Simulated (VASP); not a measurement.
# LuBRh3 (Pm-3m) in VASP: single point with r2SCAN

Aim: the single point of LuBRh3 with r2SCAN.

Everything below comes from runs of VASP 6.6.1. Logs are shortened: lines on timing, memory, paths and dates and some standing lists are left out, and cuts for length are marked.

### 1 The cell of the first run

Symmetry: Pm-3m, No. 221, cubic system. The conventional cell has a = 4.164 Å, b = 4.164 Å, c = 4.164 Å, α = 90.00°, β = 90.00°, γ = 90.00°. Within 2.8 Å of Rh (site symmetry 4/mmm) lie 2 B at 2.08 Å. Within 3.9 Å of Lu (site symmetry m-3m) lie 12 Rh at 2.94 Å and 8 B at 3.61 Å. B (site symmetry m-3m) has 6 Rh at 2.08 Å within 2.8 Å.

### 2 Single point, r2SCAN

POSCAR

```
LuBRh3
1.0
    4.1643860000      0.0000000000      0.0000000000
    0.0000000000      4.1643860000      0.0000000000
    0.0000000000      0.0000000000      4.1643860000
Rh Lu B
3 1 1
Direct
    0.0000000000      0.5000000000      0.5000000000
    0.5000000000      0.0000000000      0.5000000000
    0.5000000000      0.5000000000      0.0000000000
    0.0000000000      0.0000000000      0.0000000000
    0.5000000000      0.5000000000      0.5000000000
```

INCAR.step1

```
SYSTEM = LuBRh3
PREC = Accurate
ENCUT = 520
ISMEAR = -1
SIGMA = 0.1
LREAL = .FALSE.
LASPH = .TRUE.
NELM = 60
NBANDS = 44
GGA = PE
ALGO = Normal
EDIFF = 1E-4
LWAVE = .TRUE.
LCHARG = .FALSE.
```

INCAR.step2

```
SYSTEM = LuBRh3
PREC = Accurate
ENCUT = 520
EDIFF = 1E-7
ISMEAR = -1
SIGMA = 0.1
LREAL = .FALSE.
LASPH = .TRUE.
NELM = 60
ALGO = Normal
ISIF = 2
LWAVE = .FALSE.
LCHARG = .TRUE.
METAGGA = R2SCAN
LMIXTAU = .TRUE.
LELF = .TRUE.
LVHAR = .TRUE.
NBANDS = 44
ISTART = 1
```

KPOINTS

```
regular mesh
0
G
  8 8 8
  0 0 0
```

Potentials or basis: VASP PAW PBE potentials, release 64 (Rh_pv, Lu, B).

Run with:

```sh
> cat potpaw_PBE.64/Rh_pv/POTCAR potpaw_PBE.64/Lu/POTCAR potpaw_PBE.64/B/POTCAR > POTCAR
> cp INCAR.step1 INCAR
> mpirun -np 1 vasp_std > vasp.out
> cp INCAR.step2 INCAR
> mpirun -np 1 vasp_std > vasp.out
```

OUTCAR:

```text
SYSTEM = LuBRh3
   PREC = Accurate
   ENCUT = 520
   EDIFF = 1E-7
   ISMEAR = -1
   LREAL = .FALSE.
   LASPH = .TRUE.
   NELM = 60
   ISIF = 2
   METAGGA = R2SCAN
   ISTART = 1

 ion  position               nearest neighbor table
   1  0.000  0.500  0.500-   5 2.08   5 2.08   4 2.94   2 2.94   3 2.94   4 2.94   2 2.94   4 2.94
                             4 2.94   2 2.94   3 2.94   3 2.94   3 2.94   2 2.94
   2  0.500  0.000  0.500-   5 2.08   5 2.08   4 2.94   1 2.94   3 2.94   4 2.94   1 2.94   3 2.94
                             3 2.94   3 2.94   1 2.94   4 2.94   4 2.94   1 2.94
   3  0.500  0.500  0.000-   5 2.08   5 2.08   4 2.94   1 2.94   1 2.94   2 2.94   2 2.94   2 2.94
                             4 2.94   2 2.94   1 2.94   4 2.94   1 2.94   4 2.94
   4  0.000  0.000  0.000-   1 2.94   2 2.94   3 2.94   1 2.94   2 2.94   1 2.94   3 2.94   1 2.94
                             2 2.94   3 2.94   2 2.94   3 2.94
   5  0.500  0.500  0.500-   1 2.08   2 2.08   3 2.08   3 2.08   2 2.08   1 2.08

  LATTYP: Found a simple cubic cell.
 ALAT       =     4.1643860000

  Lattice vectors:

 A1 = (   4.1643860000,   0.0000000000,   0.0000000000)
 A2 = (   0.0000000000,   4.1643860000,   0.0000000000)
 A3 = (   0.0000000000,   0.0000000000,   4.1643860000)

Analysis of symmetry for initial positions (statically):
=====================================================================
 Subroutine PRICEL returns:
 Original cell was already a primitive cell.

 Routine SETGRP: Setting up the symmetry group for a
 simple cubic supercell.

 Subroutine GETGRP returns: Found 48 space group operations
 (whereof 48 operations were pure point group operations)
 out of a pool of 48 trial point group operations.

The static configuration has the point symmetry O_h .

Analysis of symmetry for dynamics (positions and initial velocities):
=====================================================================
 Subroutine PRICEL returns:
 Original cell was already a primitive cell.

 Routine SETGRP: Setting up the symmetry group for a
 simple cubic supercell.

 Subroutine GETGRP returns: Found 48 space group operations
 (whereof 48 operations were pure point group operations)
 out of a pool of 48 trial point group operations.

The dynamic configuration has the point symmetry O_h .

 Subroutine INISYM returns: Found 48 space group operations
 (whereof 48 operations are pure point group operations),
 and found     1 'primitive' translations

[... 99 lines left out ...]
   NELM   =     60;   NELMIN=  2; NELMDL=  0     # of ELM steps
   EDIFF  = 0.1E-06   stopping-criterion for ELM
   LREAL  =      F    real-space projection
   EDIFFG = 0.1E-05   stopping-criterion for IOM
   NSW    =      0    number of steps for IOM
   IBRION =     -1    ionic relax: 0-MD 1-quasi-New 2-CG
   NFREE  =      0    steps in history (QN), initial steepest desc. (CG)
   ISIF   =      2    stress and relaxation
   ISYM   =      2    0-nonsym 1-usesym 2-fastsym
   POTIM  = 0.5000    time-step for ionic-motion
   TEBEG  =    0.0;   TEEND  =   0.0 temperature during run
   PSTRESS=    0.0 pullay stress
   NELECT =      73.0000    total number of electrons
   NUPDOWN=      -1.0000    fix difference up-down
   EMIN   =  10.00;   EMAX   =-10.00  energy-range for DOS
   EFERMI =   0.00;   METHOD = LEGACY
   ISMEAR =    -1;   SIGMA  =   0.10  broadening in eV -4-tet -1-fermi 0-gaus
   EFERMI_NEDOS =   21; number of points for ismear=-14 and -15
   IALGO  =     38    algorithm
   IMIX   =      4    mixing-type and parameters
     AMIX     =   0.40;   BMIX     =  1.00
     AMIX_MAG =   1.60;   BMIX_MAG =  1.00
  volume/ion in A,a.u.               =      14.44        97.47
  Fermi-wavevector in a.u.,A,eV,Ry     =   1.642977  3.104776 36.727203  2.699373
  Thomas-Fermi vector in A             =   2.733189
   LORBIT       =      0    0 simple, 1 ext, 2 COOP (PROOUT), +10 PAW based schemes
   METAGGA = R2SCAN    functional components
   LHFCALC =     F    Hartree Fock is set to
   AEXX    =    0.0000 exact exchange contribution
   IVDW    =     0    specifies the selected vdW correction
   LEPSILON=     F    determine dielectric tensor
   LRPA    =     F    only Hartree local field effects (RPA)
 non-spin polarized calculation
  energy-cutoff  :      520.00
  volume of cell :       72.22
 maximum number of plane-waves:      1964
 NGX is ok and might be reduce to    32
   NGX = 15   NGY = 15   NGZ = 15

 number of electron      73.0000001 magnetization

 Free energy of the ion-electron system (eV)
  ---------------------------------------------------
  ext. energy  EPLUGINS =         0.00000000
  ---------------------------------------------------
  free energy    TOTEN  =      -122.13776998 eV

  energy without entropy =     -122.03928374  energy(sigma->0) =     -122.08852686

 E-fermi :   7.8535     XC(G=0): -14.1209

 val. band max:        7.8023311559   @ k =   0.5000   0.2500   0.2500
 cond. band min:       7.8631582417   @ k =   0.3750   0.3750   0.2500
 fundamental gap:      0.0608270858
 Fermi energy:         7.8535218366

 k-point     1 :       0.0000    0.0000    0.0000
  band No.  band energies     occupation
      1     -49.2310      2.00000
      2     -40.0423      2.00000
      3     -40.0423      2.00000
      4     -40.0423      2.00000
      5     -39.5302      2.00000
      6     -39.5302      2.00000
[... 1117 lines left out ...]
     43      13.2912      0.00000
     44      13.7667      0.00000

 [... further k-points ...]

------------------------ aborting loop because EDIFF is reached ----------------------------------------

  FORCE on cell =-STRESS in cart. coord.  units (eV):
  Direction    XX          YY          ZZ          XY          YZ          ZX
  --------------------------------------------------------------------------------------
  -------------------------------------------------------------------------------------
  Total       -1.0424577     -1.0424577     -1.0424577     -0.0000000      0.0000000      0.0000000
  in kB      -23.1268293    -23.1268293    -23.1268293     -0.0000000      0.0000000      0.0000000
  external PRESSURE =     -23.1268293 kB  Pullay stress =       0.0000000 kB

 VOLUME and BASIS-vectors are now :
 -----------------------------------------------------------------------------
  energy-cutoff  :      520.00
  volume of cell :       72.22
      direct lattice vectors                 reciprocal lattice vectors
     4.164386000  0.000000000  0.000000000     0.240131438  0.000000000  0.000000000
     0.000000000  4.164386000  0.000000000     0.000000000  0.240131438  0.000000000
     0.000000000  0.000000000  4.164386000     0.000000000  0.000000000  0.240131438

 POSITION                                       TOTAL-FORCE (eV/Angst)
 -----------------------------------------------------------------------------------
      0.00000      2.08219      2.08219         0.000000      0.000000      0.000000
      2.08219      0.00000      2.08219         0.000000      0.000000      0.000000
      2.08219      2.08219      0.00000         0.000000      0.000000      0.000000
      0.00000      0.00000      0.00000         0.000000      0.000000      0.000000
      2.08219      2.08219      2.08219         0.000000      0.000000      0.000000
 -----------------------------------------------------------------------------------
    total drift:                                0.000000     -0.000000     -0.000000

  FREE ENERGIE OF THE ION-ELECTRON SYSTEM (eV)
  ---------------------------------------------------
  free  energy   TOTEN  =      -122.1377699844 eV

  energy  without entropy=     -122.0392837390  energy(sigma->0) =     -122.08852686
```

OUTCAR.step1:

```text
SYSTEM = LuBRh3
   PREC = Accurate
   ENCUT = 520
   ISMEAR = -1
   LREAL = .FALSE.
   LASPH = .TRUE.
[... 1364 lines left out ...]
      2.08219      2.08219      0.00000         0.000000      0.000000      0.000000
      0.00000      0.00000      0.00000         0.000000      0.000000      0.000000
      2.08219      2.08219      2.08219         0.000000      0.000000      0.000000
 -----------------------------------------------------------------------------------
    total drift:                                0.000000     -0.000000     -0.000000

  FREE ENERGIE OF THE ION-ELECTRON SYSTEM (eV)
  ---------------------------------------------------
  free  energy   TOTEN  =       -37.0024716762 eV

  energy  without entropy=      -36.8997419805  energy(sigma->0) =      -36.95110683
```

OSZICAR.step1:

```text
N       E                     dE             d eps       ncg     rms          rms(c)
DAV:   1     0.751592884806E+03    0.75159E+03   -0.38251E+04  4812   0.473E+03
DAV:   2     0.351028739941E+02   -0.71649E+03   -0.69657E+03  3768   0.881E+02
DAV:   3    -0.351502636723E+02   -0.70253E+02   -0.67032E+02  3248   0.167E+02
DAV:   4    -0.397742082606E+02   -0.46239E+01   -0.45526E+01  4524   0.396E+01
DAV:   5    -0.399593434727E+02   -0.18514E+00   -0.18466E+00  4272   0.627E+00    0.212E+01
DAV:   6    -0.374334477088E+02    0.25259E+01   -0.18590E+01  3672   0.272E+01    0.572E+00
DAV:   7    -0.370258963518E+02    0.40755E+00   -0.25925E+00  4456   0.403E+01    0.388E+00
DAV:   8    -0.370124783753E+02    0.13418E-01   -0.39383E-01  4316   0.418E+00    0.180E+00
DAV:   9    -0.370026437112E+02    0.98347E-02   -0.61392E-02  4696   0.242E+00    0.284E-01
DAV:  10    -0.370028552819E+02   -0.21157E-03   -0.12819E-02  4560   0.144E+00    0.235E-01
DAV:  11    -0.370024632633E+02    0.39202E-03   -0.25299E-03  4420   0.834E-01    0.360E-02
DAV:  12    -0.370024716762E+02   -0.84129E-05   -0.92822E-05  2060   0.101E-01
   1 F= -.37002472E+02 E0= -.36951107E+02  d E =-.102730E+00
```

Run time: 4.5 min. Hardware: 1 thread of Intel Xeon Platinum 8259CL at 2.50GHz (Skylake/Cascade Lake), shared host; peak memory 0.26 GiB.

Results:

* Free energy: -122.1378 eV
* Pressure: -2.3 GPa

Levels at points of the mesh, in eV from the Fermi level:
```tsv
k point	band 32	band 33	band 34	band 35	band 36	band 37	band 38	band 39	band 40	band 41
(0.00, 0.00, 0.00)	-1.39	-0.72	-0.72	-0.72	0.28	0.33	0.33	0.33	4.22	4.22
(0.50, 0.00, 0.00)	-1.62	-1.45	-1.26	-1.26	-0.77	0.33	2.11	2.11	3.69	4.26
(0.50, 0.50, 0.00)	-2.32	-2.27	-1.47	-1.16	-0.92	-0.59	1.61	1.61	3.69	3.69
(0.50, 0.50, 0.50)	-1.36	-1.36	0.14	0.14	0.14	1.23	1.23	1.23	2.51	2.51
```

Caveat: the PAW data sets were made with another functional, which shifts forces and pressure a little; spin-orbit coupling is left out, which moves the levels of the heavy elements.
